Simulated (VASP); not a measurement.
# MnSe (Fm-3m) in VASP: a series of runs, part 2 of 2

VASP 6.6.1.

**3. Relaxation of cell and atoms, PBEsol, collinear spin, ferromagnetic start**

Input file INCAR:

```
ALGO = Normal
EDIFF = 1E-6
EDIFFG = -0.005
ENCUT = 600
GGA = PS
IBRION = 2
ISIF = 3
ISMEAR = 0
ISPIN = 2
LASPH = T
LCHARG = F
LMAXMIX = 4
LORBIT = 11
LREAL = F
LWAVE = F
MAGMOM = 4.28 0
NELM = 150
NSW = 100
PREC = Accurate
SIGMA = 0.1
```

Input file KPOINTS:

```
k-points
0
Gamma
  10 10 10
```

Input file POSCAR:

```
MnSe
1.0
    0.0000000000      2.6117110504      2.6117110504
    2.6117110504      0.0000000000      2.6117110504
    2.6117110504      2.6117110504      0.0000000000
Mn Se
1 1
Direct
    0.0000000000      0.0000000000      0.0000000000
    0.5000000000      0.5000000000      0.5000000000
```

Potentials or basis: VASP PAW PBE potentials, release 64 (Mn_pv, Se).

Run with:

```
cat potpaw_PBE.64/Mn_pv/POTCAR potpaw_PBE.64/Se/POTCAR > POTCAR
mpirun -np 1 vasp_std > vasp.out
```

OUTCAR:

```text
EDIFF = 1E-6
   EDIFFG = -0.005
   ENCUT = 600
   GGA = PS
   IBRION = 2
   ISIF = 3
   ISMEAR = 0
   ISPIN = 2
   LASPH = T
   LORBIT = 11
   LREAL = F
   NELM = 150
   NSW = 100
   PREC = Accurate

 ion  position               nearest neighbor table
   1  0.000  0.000  0.000-   2 2.61   2 2.61   2 2.61   2 2.61   2 2.61   2 2.61
   2  0.500  0.500  0.500-   1 2.61   1 2.61   1 2.61   1 2.61   1 2.61   1 2.61

  LATTYP: Found a face centered cubic cell.
 ALAT       =     5.2234221008

  Lattice vectors:

 A1 = (   0.0000000000,   2.6117110504,   2.6117110504)
 A2 = (   2.6117110504,   0.0000000000,   2.6117110504)
 A3 = (   2.6117110504,   2.6117110504,   0.0000000000)

Analysis of symmetry for initial positions (statically):
=====================================================================
 Subroutine PRICEL returns:
 Original cell was already a primitive cell.

 Routine SETGRP: Setting up the symmetry group for a
 face centered cubic supercell.

 Subroutine GETGRP returns: Found 48 space group operations
 (whereof 48 operations were pure point group operations)
 out of a pool of 48 trial point group operations.

The static configuration has the point symmetry O_h .

Analysis of symmetry for dynamics (positions and initial velocities):
=====================================================================
 Subroutine PRICEL returns:
 Original cell was already a primitive cell.

 Routine SETGRP: Setting up the symmetry group for a
 face centered cubic supercell.

 Subroutine GETGRP returns: Found 48 space group operations
 (whereof 48 operations were pure point group operations)
 out of a pool of 48 trial point group operations.

The dynamic configuration has the point symmetry O_h .

Analysis of structural, dynamic, and magnetic symmetry:
=====================================================================
 Subroutine PRICEL returns:
 Original cell was already a primitive cell.

 Routine SETGRP: Setting up the symmetry group for a
 face centered cubic supercell.

 Subroutine GETGRP returns: Found 48 space group operations
 (whereof 48 operations were pure point group operations)
 out of a pool of 48 trial point group operations.

The overall configuration has the point symmetry O_h .

 Subroutine INISYM returns: Found 48 space group operations
 (whereof 48 operations are pure point group operations),
 and found     1 'primitive' translations

----------------------------------------------------------------------------------------

                                     Primitive cell

  volume of cell :      35.6291

  direct lattice vectors                    reciprocal lattice vectors
     0.000000000  2.611711050  2.611711050    -0.191445374  0.191445374  0.191445374
     2.611711050  0.000000000  2.611711050     0.191445374 -0.191445374  0.191445374
     2.611711050  2.611711050  0.000000000     0.191445374  0.191445374 -0.191445374

  length of vectors
     3.693517188  3.693517188  3.693517188     0.331593115  0.331593115  0.331593115

  position of ions in fractional coordinates (direct lattice)
     0.000000000  0.000000000  0.000000000
     0.500000000  0.500000000  0.500000000

  ion indices of the primitive-cell ions
   primitive index   ion index
                 1           1
                 2           2
[... 145 lines left out ...]
      0.00000      0.00000      0.00000        -0.000000      0.000000     -0.000000
      2.61171      2.61171      2.61171         0.000000     -0.000000      0.000000
 -----------------------------------------------------------------------------------
    total drift:                               -0.000000      0.000000      0.000000

  FREE ENERGIE OF THE ION-ELECTRON SYSTEM (eV)
  ---------------------------------------------------
  free  energy   TOTEN  =       -14.0479301954 eV

  energy  without entropy=      -14.0419813861  energy(sigma->0) =      -14.04495579

--------------------------------------- Ionic step        2  -------------------------------------------

 number of electron      19.0000004 magnetization       4.2676362

 Free energy of the ion-electron system (eV)
  ---------------------------------------------------
  ext. energy  EPLUGINS =         0.00000000
  ---------------------------------------------------
  free energy    TOTEN  =       -14.04794393 eV

  energy without entropy =      -14.04193621  energy(sigma->0) =      -14.04494007

 E-fermi :   6.8399     XC(G=0): -11.1128

 val. band max:        6.8289571425   @ k =   0.1000   0.0000   0.0000
 cond. band min:       6.8648411930   @ k =   0.0000   0.0000   0.0000
 fundamental gap:      0.0358840505
 Fermi energy:         6.8399175344

 spin component 1

 k-point     1 :       0.0000    0.0000    0.0000
  band No.  band energies     occupation
      1     -43.5509      1.00000
      2     -43.5509      1.00000
      3     -43.5509      1.00000
      4      -8.5408      1.00000
      5       3.4582      1.00000
      6       3.4582      1.00000
      7       3.4582      1.00000
      8       3.5526      1.00000
      9       3.5526      1.00000
     10       5.2740      1.00000
     11       5.2740      1.00000
     12       5.2740      1.00000
     13       8.7264      0.00000
     14      15.4494      0.00000
[... 403 lines left out ...]
      4      -7.2117      1.00000
      5       0.5095      1.00000
      6       2.4499      1.00000
      7       2.8195      1.00000
      8       3.3843      1.00000
      9       3.9462      1.00000
     10       4.4620      1.00000
     11       4.8379      1.00000
     12       5.4492      1.00000
     13       8.7423      0.00000
     14      12.4325      0.00000
     15      15.5402      0.00000

 [... further k-points ...]

 spin component 2

 k-point     1 :       0.0000    0.0000    0.0000
  band No.  band energies     occupation
      1     -39.4531      1.00000
      2     -39.4531      1.00000
      3     -39.4531      1.00000
      4      -8.3162      1.00000
      5       5.4542      1.00000
      6       5.4542      1.00000
      7       5.4542      1.00000
      8       6.7321      0.93638
      9       6.7321      0.93638
     10       6.7321      0.93638
     11       6.8648      0.36224
     12       6.8648      0.36224
     13       9.5676      0.00000
     14      16.4318      0.00000
[... 403 lines left out ...]
      4      -7.0291      1.00000
      5       1.1057      1.00000
      6       3.3067      1.00000
      7       3.6621      1.00000
      8       6.0683      1.00000
      9       7.3691      0.00000
     10       8.0014      0.00000
     11       8.0663      0.00000
     12       8.6005      0.00000
     13      10.0087      0.00000
     14      13.7383      0.00000
     15      16.0897      0.00000

 [... further k-points ...]

------------------------ aborting loop because EDIFF is reached ----------------------------------------

  FORCE on cell =-STRESS in cart. coord.  units (eV):
  Direction    XX          YY          ZZ          XY          YZ          ZX
  --------------------------------------------------------------------------------------
  -------------------------------------------------------------------------------------
  Total       -0.0048364     -0.0048364     -0.0048364      0.0000000      0.0000000     -0.0000000
  in kB       -0.2172015     -0.2172015     -0.2172015      0.0000000      0.0000000     -0.0000000
  external PRESSURE =      -0.2172015 kB  Pullay stress =       0.0000000 kB

 VOLUME and BASIS-vectors are now :
 -----------------------------------------------------------------------------
  energy-cutoff  :      600.00
  volume of cell :       35.68
      direct lattice vectors                 reciprocal lattice vectors
     0.000000000  2.612834729  2.612834729    -0.191363041  0.191363041  0.191363041
     2.612834729  0.000000000  2.612834729     0.191363041 -0.191363041  0.191363041
     2.612834729  2.612834729  0.000000000     0.191363041  0.191363041 -0.191363041

 POSITION                                       TOTAL-FORCE (eV/Angst)
 -----------------------------------------------------------------------------------
      2.61283      0.00000      2.61283         0.000000      0.000000     -0.000000
      2.61283      2.61283      2.61283         0.000000     -0.000000      0.000000
 -----------------------------------------------------------------------------------
    total drift:                                0.000000      0.000000      0.000000

  FREE ENERGIE OF THE ION-ELECTRON SYSTEM (eV)
  ---------------------------------------------------
  free  energy   TOTEN  =       -14.0479439273 eV

  energy  without entropy=      -14.0419362133  energy(sigma->0) =      -14.04494007

 reached required accuracy - stopping structural energy minimisation

 total charge

# of ion       s       p       d       tot
------------------------------------------
    1        0.243   6.192   5.006  11.441
    2        1.449   2.398   0.053   3.900
--------------------------------------------------
tot          1.692   8.590   5.059  15.341

 magnetization (x)

# of ion       s       p       d       tot
------------------------------------------
    1        0.056   0.045   3.830   3.931
    2        0.024   0.017   0.018   0.059
--------------------------------------------------
tot          0.080   0.062   3.848   3.990
```

OSZICAR:

```text
N       E                     dE             d eps       ncg     rms          rms(c)
DAV:   1     0.150270898552E+03    0.15027E+03   -0.11587E+04  2828   0.145E+03
DAV:   2    -0.866340139563E+01   -0.15893E+03   -0.15212E+03  3051   0.356E+02
[... 13 lines left out ...]
       N       E                     dE             d eps       ncg     rms          rms(c)
DAV:   1    -0.140484389281E+02   -0.50955E-03   -0.72785E-03  2869   0.128E+00    0.211E-01
DAV:   2    -0.140480480532E+02    0.39087E-03   -0.24502E-03  2820   0.826E-01    0.190E-01
DAV:   3    -0.140479584365E+02    0.89617E-04   -0.20411E-04  2891   0.249E-01    0.430E-02
DAV:   4    -0.140479473090E+02    0.11128E-04   -0.38593E-05  2974   0.411E-02    0.243E-02
DAV:   5    -0.140479444368E+02    0.28722E-05   -0.11451E-05  3037   0.378E-02    0.109E-02
DAV:   6    -0.140479439273E+02    0.50945E-06   -0.68866E-07  1557   0.911E-03
   2 F= -.14047944E+02 E0= -.14044940E+02  d E =-.137319E-04  mag=     4.2677
```

Wall time 95 s (1 thread of Intel Xeon Platinum 8259CL at 2.50GHz (Skylake/Cascade Lake), shared host); peak memory 0.22 GiB.

What came out:

| Item | Value |
| --- | --- |
| Free energy | -14.0479 eV |
| Relaxed volume | 17.84 Å³/atom |
| Relaxed cell | a = 3.695 Å, b = 3.695 Å, c = 3.695 Å, α = 60.00°, β = 60.00°, γ = 60.00° |
| Space group after relaxing (to 0.1 Å) | Fm-3m (No. 225) |
| Energy gained by relaxing | 0.0 meV/atom |
| Ionic steps | 2 |
| Pressure after relaxing | 0.0 GPa |
| Net moment | 4.27 μB per cell |
| Site moments | Mn +3.93; Se +0.06 μB |
| Valence electrons inside the program's atomic spheres | Mn 11.44; Se 3.90 |

Final structure:
```cif
data_structure
_symmetry_space_group_name_H-M 'P 1'
_symmetry_Int_Tables_number 1
_cell_length_a 3.6951
_cell_length_b 3.6951
_cell_length_c 3.6951
_cell_angle_alpha 60.000
_cell_angle_beta 60.000
_cell_angle_gamma 60.000
_cell_volume 35.68
loop_
_atom_site_label
_atom_site_type_symbol
_atom_site_fract_x
_atom_site_fract_y
_atom_site_fract_z
_atom_site_occupancy
Mn1 Mn 0.00000 0.00000 0.00000 1
Se1 Se 0.50000 0.50000 0.50000 1
```

Levels at points of the mesh, in eV from the Fermi level:
Spin up:
```tsv
k point	band 10	band 11	band 12	band 13	band 14	band 15
(0.00, 0.00, 0.00)	-1.57	-1.57	-1.57	1.89	8.61	8.61
(0.50, 0.00, 0.00)	-2.45	0.89	0.89	2.54	5.10	5.10
(0.50, 0.50, 0.00)	-2.66	-2.66	-2.16	0.53	5.16	11.41
```
Spin down:
```csv
k point,band 5,band 6,band 7,band 8,band 9,band 10
"(0.00, 0.00, 0.00)",-1.39,-1.39,-1.39,-0.11,-0.11,-0.11
"(0.50, 0.00, 0.00)",-6.99,-3.52,-3.52,0.88,0.88,1.10
"(0.50, 0.50, 0.00)",-6.10,-3.32,-3.32,-1.31,0.46,1.15
```

Caveat: the PAW data sets were made with another functional, which shifts forces and pressure a little; a cell with one magnetic atom can't hold antiferromagnetic order, which such compounds often take; semilocal functionals often make such compounds metallic where correlation or magnetic order opens a gap, which also shifts bond lengths.
